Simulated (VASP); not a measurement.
# Ga4Ag11Pd (a cell with a defect) in VASP: single point with r2SCAN+D4

Aim: the single point of Ga4Ag11Pd (a cell with a defect) with r2SCAN+D4.

Everything below comes from runs of VASP 6.6.1. Logs are shortened: lines on timing, memory, paths and dates and some standing lists are left out, and cuts for length are marked.

## Step 1: The cell of the first run

The cell holds a defect, 16 atoms: a = 8.163 Å, b = 8.163 Å, c = 4.081 Å, α = 90.00°, β = 90.00°, γ = 90.00°.

## Step 2: Single point, r2SCAN+D4

Input file POSCAR:

```
Ga4Ag11Pd
1.0
    8.1625907800      0.0000000000      0.0000000000
    0.0000000000      8.1625907800      0.0000000000
    0.0000000000      0.0000000000      4.0812953900
Ga Ag Pd
4 11 1
Direct
    0.0000000000      0.0000000000      0.0000000000
    0.0000000000      0.5000000000      0.0000000000
    0.5000000000      0.0000000000      0.0000000000
    0.5000000000      0.5000000000      0.0000000000
    0.2500000000      0.0000000000      0.5000000000
    0.2500000000      0.2500000000      0.0000000000
    0.2500000000      0.5000000000      0.5000000000
    0.0000000000      0.7500000000      0.5000000000
    0.2500000000      0.7500000000      0.0000000000
    0.7500000000      0.0000000000      0.5000000000
    0.5000000000      0.2500000000      0.5000000000
    0.7500000000      0.2500000000      0.0000000000
    0.7500000000      0.5000000000      0.5000000000
    0.5000000000      0.7500000000      0.5000000000
    0.7500000000      0.7500000000      0.0000000000
    0.0000000000      0.2500000000      0.5000000000
```

Input file INCAR.step1:

```
SYSTEM = Ga4Ag11Pd
  PREC = Accurate
  ENCUT = 440
  ISMEAR = -1
  SIGMA = 0.02
  LREAL = .False.
  LASPH = .True.
  NELM = 120
  NBANDS = 106
  GGA = PE
  ALGO = Normal
  EDIFF = 1E-5
  LWAVE = .True.
  LCHARG = .False.
  GGA_COMPAT = .False.
```

Input file INCAR.step2:

```
SYSTEM = Ga4Ag11Pd
  PREC = Accurate
  ENCUT = 440
  EDIFF = 1E-6
  ISMEAR = -1
  SIGMA = 0.02
  LREAL = .False.
  LASPH = .True.
  NELM = 120
  ALGO = Normal
  ISIF = 2
  LWAVE = .False.
  LCHARG = .False.
  METAGGA = R2SCAN
  LMIXTAU = .True.
  IVDW = 13
  VDW_S6 = 1.0
  VDW_S8 = 0.6018749
  VDW_A1 = 0.51559235
  VDW_A2 = 5.77342911
  NBANDS = 106
  ISTART = 1
  GGA_COMPAT = .False.
```

Input file KPOINTS:

```
Automatic mesh
0
Gamma
  1 1 3
  0 0 0
```

Potentials or basis: VASP PAW PBE potentials, release 64 (Ga_d, Ag, Pd).

Started as:

```
> cat potpaw_PBE.64/Ga_d/POTCAR potpaw_PBE.64/Ag/POTCAR potpaw_PBE.64/Pd/POTCAR > POTCAR
> cp INCAR.step1 INCAR
> mpirun -np 1 vasp_std > vasp.out
> cp INCAR.step2 INCAR
> mpirun -np 1 vasp_std > vasp.out
```

OUTCAR:

```text
SYSTEM = Ga4Ag11Pd
   PREC = Accurate
   ENCUT = 440
   EDIFF = 1E-6
   ISMEAR = -1
   LREAL = .False.
   LASPH = .True.
   NELM = 120
   ISIF = 2
   METAGGA = R2SCAN
   IVDW = 13
   ISTART = 1

 ion  position               nearest neighbor table
   1  0.000  0.000  0.000-   5 2.89   6 2.89   8 2.89   9 2.89  10 2.89  12 2.89  15 2.89  16 2.89
                             5 2.89   8 2.89  10 2.89  16 2.89
   2  0.000  0.500  0.000-   6 2.89   7 2.89   8 2.89   9 2.89  12 2.89  13 2.89  15 2.89  16 2.89
                             7 2.89   8 2.89  13 2.89  16 2.89
   3  0.500  0.000  0.000-   5 2.89   6 2.89   9 2.89  10 2.89  11 2.89  12 2.89  14 2.89  15 2.89
                             5 2.89  10 2.89  11 2.89  14 2.89
   4  0.500  0.500  0.000-   6 2.89   7 2.89   9 2.89  11 2.89  12 2.89  13 2.89  14 2.89  15 2.89
                             7 2.89  11 2.89  13 2.89  14 2.89
   5  0.250  0.000  0.500-   1 2.89   3 2.89   6 2.89   8 2.89   9 2.89  11 2.89  14 2.89  16 2.89
                             1 2.89   3 2.89   6 2.89   9 2.89
   6  0.250  0.250  0.000-   1 2.89   2 2.89   3 2.89   4 2.89   5 2.89   7 2.89  11 2.89  16 2.89
                             5 2.89   7 2.89  11 2.89  16 2.89
   7  0.250  0.500  0.500-   2 2.89   4 2.89   6 2.89   8 2.89   9 2.89  11 2.89  14 2.89  16 2.89
                             2 2.89   4 2.89   6 2.89   9 2.89
   8  0.000  0.750  0.500-   1 2.89   2 2.89   5 2.89   7 2.89   9 2.89  10 2.89  13 2.89  15 2.89
                             1 2.89   2 2.89   9 2.89  15 2.89
   9  0.250  0.750  0.000-   1 2.89   2 2.89   3 2.89   4 2.89   5 2.89   7 2.89   8 2.89  14 2.89
                             5 2.89   7 2.89   8 2.89  14 2.89
  10  0.750  0.000  0.500-   1 2.89   3 2.89   8 2.89  11 2.89  12 2.89  14 2.89  15 2.89  16 2.89
                             1 2.89   3 2.89  12 2.89  15 2.89
  11  0.500  0.250  0.500-   3 2.89   4 2.89   5 2.89   6 2.89   7 2.89  10 2.89  12 2.89  13 2.89
                             3 2.89   4 2.89   6 2.89  12 2.89
  12  0.750  0.250  0.000-   1 2.89   2 2.89   3 2.89   4 2.89  10 2.89  11 2.89  13 2.89  16 2.89
                            10 2.89  11 2.89  13 2.89  16 2.89
  13  0.750  0.500  0.500-   2 2.89   4 2.89   8 2.89  11 2.89  12 2.89  14 2.89  15 2.89  16 2.89
                             2 2.89   4 2.89  12 2.89  15 2.89
  14  0.500  0.750  0.500-   3 2.89   4 2.89   5 2.89   7 2.89   9 2.89  10 2.89  13 2.89  15 2.89
                             3 2.89   4 2.89   9 2.89  15 2.89
  15  0.750  0.750  0.000-   1 2.89   2 2.89   3 2.89   4 2.89   8 2.89  10 2.89  13 2.89  14 2.89
                             8 2.89  10 2.89  13 2.89  14 2.89
  16  0.000  0.250  0.500-   1 2.89   2 2.89   5 2.89   6 2.89   7 2.89  10 2.89  12 2.89  13 2.89
                             1 2.89   2 2.89   6 2.89  12 2.89

  LATTYP: Found a simple tetragonal cell.
 ALAT       =     8.1625907800
 C/A-ratio  =     0.5000000000

  Lattice vectors:

 A1 = (   8.1625907800,   0.0000000000,   0.0000000000)
 A2 = (   0.0000000000,   8.1625907800,   0.0000000000)
 A3 = (   0.0000000000,   0.0000000000,   4.0812953900)

Analysis of symmetry for initial positions (statically):
=====================================================================
 Subroutine PRICEL returns:
 Original cell was already a primitive cell.

 Routine SETGRP: Setting up the symmetry group for a
 simple tetragonal supercell.

 Subroutine GETGRP returns: Found  8 space group operations
 (whereof  4 operations were pure point group operations)
 out of a pool of 16 trial point group operations.

The static configuration has the point symmetry C_2v.
 The point group associated with its full space group is D_2h.

Analysis of symmetry for dynamics (positions and initial velocities):
=====================================================================
 Subroutine PRICEL returns:
 Original cell was already a primitive cell.

 Routine SETGRP: Setting up the symmetry group for a
 simple tetragonal supercell.

 Subroutine GETGRP returns: Found  8 space group operations
 (whereof  4 operations were pure point group operations)
 out of a pool of 16 trial point group operations.

The dynamic configuration has the point symmetry C_2v.
 The point group associated with its full space group is D_2h.

 Subroutine INISYM returns: Found  8 space group operations
 (whereof  4 operations are pure point group operations),
 and found     1 'primitive' translations

----------------------------------------------------------------------------------------

                                     Primitive cell

  volume of cell :     271.9281

  direct lattice vectors                    reciprocal lattice vectors
     8.162590780  0.000000000  0.000000000     0.122510123  0.000000000  0.000000000
     0.000000000  8.162590780  0.000000000     0.000000000  0.122510123  0.000000000
     0.000000000  0.000000000  4.081295390     0.000000000  0.000000000  0.245020246

  length of vectors
     8.162590780  8.162590780  4.081295390     0.122510123  0.122510123  0.245020246

  position of ions in fractional coordinates (direct lattice)
     0.000000000  0.000000000  0.000000000
     0.000000000  0.500000000  0.000000000
     0.500000000  0.000000000  0.000000000
     0.500000000  0.500000000  0.000000000
     0.250000000  0.000000000  0.500000000
     0.250000000  0.250000000  0.000000000
[... 8 lines left out ...]
     0.750000000  0.750000000  0.000000000
     0.000000000  0.250000000  0.500000000

  ion indices of the primitive-cell ions
   primitive index   ion index
                 1           1
                 2           2
                 3           3
                 4           4
                 5           5
                 6           6
[... 8 lines left out ...]
                15          15
                16          16

----------------------------------------------------------------------------------------

 KPOINTS: Automatic mesh

Automatic generation of k-mesh.
 Grid dimensions read from file:
 generate k-points for:    1    1    3

 Generating k-lattice:

  Cartesian coordinates                     Fractional coordinates (reciprocal lattice)
     0.122510123  0.000000000  0.000000000     1.000000000  0.000000000  0.000000000
     0.000000000  0.122510123  0.000000000     0.000000000  1.000000000  0.000000000
     0.000000000  0.000000000  0.081673415     0.000000000  0.000000000  0.333333333

  Length of vectors
     0.122510123  0.122510123  0.081673415

  Shift w.r.t. Gamma in fractional coordinates (k-lattice)
     0.000000000  0.000000000  0.000000000

 Subroutine IBZKPT returns following result:
 ===========================================

 Found      2 irreducible k-points:

 Following reciprocal coordinates:
            Coordinates               Weight
  0.000000  0.000000  0.000000      1.000000
  0.000000  0.000000  0.333333      2.000000
   k-points           NKPTS =      2   k-points in BZ     NKDIM =      2   number of bands    NBANDS=    106
   number of dos      NEDOS =    301   number of ions     NIONS =     16
   total plane-waves  NPLWV =  87808
   dimension x,y,z NGX =    56 NGY =   56 NGZ =   28
   dimension x,y,z NGXF=   112 NGYF=  112 NGZF=   56
   ions per type =               4  11   1
   NGX,Y,Z   is equivalent  to a cutoff of  11.41, 11.41, 11.41 a.u.
   NGXF,Y,Z  is equivalent  to a cutoff of  22.81, 22.81, 22.81 a.u.
 SYSTEM =  Ga4Ag11Pd
   PREC   = accura    normal or accurate (medium, high low for compatibility)
   ISTART =      1    job   : 0-new  1-cont  2-samecut
   ICHARG =      0    charge: 1-file 2-atom 10-const
   ISPIN  =      1    spin polarized calculation?
   LNONCOLLINEAR =      F non collinear calculations
   LSORBIT =      F    spin-orbit coupling
   LASPH  =      T    aspherical Exc in radial PAW
   ENCUT  =  440.0 eV  32.34 Ry    5.69 a.u.  13.96 13.96  6.98*2*pi/ulx,y,z
   NELM   =    120;   NELMIN=  2; NELMDL=  0     # of ELM steps
   EDIFF  = 0.1E-05   stopping-criterion for ELM
   LREAL  =      F    real-space projection
   EDIFFG = 0.1E-04   stopping-criterion for IOM
   NSW    =      0    number of steps for IOM
   IBRION =     -1    ionic relax: 0-MD 1-quasi-New 2-CG
   NFREE  =      0    steps in history (QN), initial steepest desc. (CG)
   ISIF   =      2    stress and relaxation
   ISYM   =      2    0-nonsym 1-usesym 2-fastsym
   POTIM  = 0.5000    time-step for ionic-motion
   TEBEG  =    0.0;   TEEND  =   0.0 temperature during run
   PSTRESS=    0.0 pullay stress
   NELECT =     183.0000    total number of electrons
   NUPDOWN=      -1.0000    fix difference up-down
   EMIN   =  10.00;   EMAX   =-10.00  energy-range for DOS
   EFERMI =   0.00;   METHOD = LEGACY
   ISMEAR =    -1;   SIGMA  =   0.02  broadening in eV -4-tet -1-fermi 0-gaus
   EFERMI_NEDOS =   21; number of points for ismear=-14 and -15
   IALGO  =     38    algorithm
   IMIX   =      4    mixing-type and parameters
     AMIX     =   0.40;   BMIX     =  1.00
     AMIX_MAG =   1.60;   BMIX_MAG =  1.00
  volume/ion in A,a.u.               =      17.00       114.69
  Fermi-wavevector in a.u.,A,eV,Ry     =   1.434632  2.711061 28.003087  2.058169
  Thomas-Fermi vector in A             =   2.554019
   LORBIT       =      0    0 simple, 1 ext, 2 COOP (PROOUT), +10 PAW based schemes
   METAGGA = R2SCAN    functional components
   LHFCALC =     F    Hartree Fock is set to
   AEXX    =    0.0000 exact exchange contribution
   IVDW    =    13    specifies the selected vdW correction
   LEPSILON=     F    determine dielectric tensor
   LRPA    =     F    only Hartree local field effects (RPA)
 non-spin polarized calculation
  energy-cutoff  :      440.00
  volume of cell :      271.93
 maximum number of plane-waves:      5714
 NGX is ok and might be reduce to    54
   NGX = 27   NGY = 27   NGZ = 13

 number of electron     183.0000110 magnetization

 Free energy of the ion-electron system (eV)
  ---------------------------------------------------
  ext. energy  EPLUGINS =         0.00000000
  ---------------------------------------------------
  free energy    TOTEN  =      -305.27327688 eV

  energy without entropy =     -305.24671840  energy(sigma->0) =     -305.25999764

 E-fermi :   7.8924     XC(G=0): -13.0174

 val. band max:        7.8922432155   @ k =   0.0000   0.0000   0.0000
 cond. band min:       7.9046116320   @ k =   0.0000   0.0000   0.0000
 fundamental gap:      0.0123684165
 Fermi energy:         7.8924137415

 k-point     1 :       0.0000    0.0000    0.0000
  band No.  band energies     occupation
      1      -7.7206      2.00000
      2      -7.7190      2.00000
      3      -7.7153      2.00000
      4      -7.7030      2.00000
      5      -7.7022      2.00000
      6      -7.7008      2.00000
[... 95 lines left out ...]
    102      13.0303      0.00000
    103      13.0326      0.00000

 k-point     2 :       0.0000    0.0000    0.3333
  band No.  band energies     occupation
      1      -7.7216      2.00000
      2      -7.7143      2.00000
      3      -7.7139      2.00000
      4      -7.7061      2.00000
      5      -7.7056      2.00000
      6      -7.7005      2.00000
[... 95 lines left out ...]
    102      12.4602      0.00000
    103      12.5463      0.00000
 [bands above 103 left out]

------------------------ aborting loop because EDIFF is reached ----------------------------------------

  DFT-D4 for vdW energy calculation

  Edisp (eV):   -2.98201

  FORCE on cell =-STRESS in cart. coord.  units (eV):
  Direction    XX          YY          ZZ          XY          YZ          ZX
  --------------------------------------------------------------------------------------
  -------------------------------------------------------------------------------------
  Total      -3.86341    -9.10400   -10.73033     0.00000     0.00000     0.00000
  in kB     -22.76286   -53.64000   -63.22219     0.00000     0.00000     0.00000
  external pressure =      -46.54 kB  Pullay stress =        0.00 kB

 VOLUME and BASIS-vectors are now :
 -----------------------------------------------------------------------------
  energy-cutoff  :      440.00
  volume of cell :      271.93
      direct lattice vectors                 reciprocal lattice vectors
     8.162590780  0.000000000  0.000000000     0.122510123  0.000000000  0.000000000
     0.000000000  8.162590780  0.000000000     0.000000000  0.122510123  0.000000000
     0.000000000  0.000000000  4.081295390     0.000000000  0.000000000  0.245020246

 POSITION                                       TOTAL-FORCE (eV/Angst)
 -----------------------------------------------------------------------------------
      0.00000      0.00000      0.00000        -0.000000      0.476006      0.000000
      0.00000      4.08130      0.00000        -0.000000     -0.476006      0.000000
      4.08130      0.00000      0.00000        -0.000000      0.141131      0.000000
      4.08130      4.08130      0.00000        -0.000000     -0.141131      0.000000
      2.04065      0.00000      2.04065         0.000196      0.091894      0.000000
      2.04065      2.04065      0.00000        -0.103404      0.000000      0.000000
[... 8 lines left out ...]
      6.12194      6.12194      0.00000        -0.002319     -0.000000      0.000000
      0.00000      2.04065      2.04065        -0.000000      0.000000      0.000000
 -----------------------------------------------------------------------------------
    total drift:                                0.000000     -0.000000      0.000000

  FREE ENERGIE OF THE ION-ELECTRON SYSTEM (eV)
  ---------------------------------------------------
  free  energy   TOTEN  =      -308.2552882885 eV

  energy  without entropy=     -308.2287298017  energy(sigma->0) =     -308.24200905
```

It took 7.3 min on 1 thread of Intel Xeon Platinum 8259CL at 2.50GHz (Skylake/Cascade Lake), shared host; peak memory 0.33 GiB.

What came out:

* Free energy: -308.2553 eV
* Pressure: -4.7 GPa
* Largest force: 0.476 eV/Å
* Band gap on the k mesh: zero (an odd number of electrons rules out a gap without spin polarisation)
* Dispersion energy per atom: -0.186 eV

Forces in eV/Å, atoms in the order of the input:
```
Ga   0.000  0.476  0.000
Ga   0.000 -0.476  0.000
Ga   0.000  0.141  0.000
Ga   0.000 -0.141  0.000
Ag   0.000  0.092  0.000
Ag  -0.103  0.000  0.000
Ag   0.000 -0.092  0.000
Ag   0.000  0.000  0.000
Ag   0.002  0.000  0.000
Ag   0.000  0.092  0.000
Ag   0.000  0.000  0.000
Ag   0.103  0.000  0.000
Ag   0.000 -0.092  0.000
Ag   0.000  0.000  0.000
Ag  -0.002  0.000  0.000
Pd   0.000  0.000  0.000
```

Stress tensor (GPa, compression positive):
```
-2.28  0.00  0.00
 0.00 -5.36  0.00
 0.00  0.00 -6.32
```

Caveat: the k points lie up to 0.77 Å⁻¹ apart, too coarse for converged energies and pressures of a metal; the PAW data sets were made with another functional, which shifts forces and pressure a little.
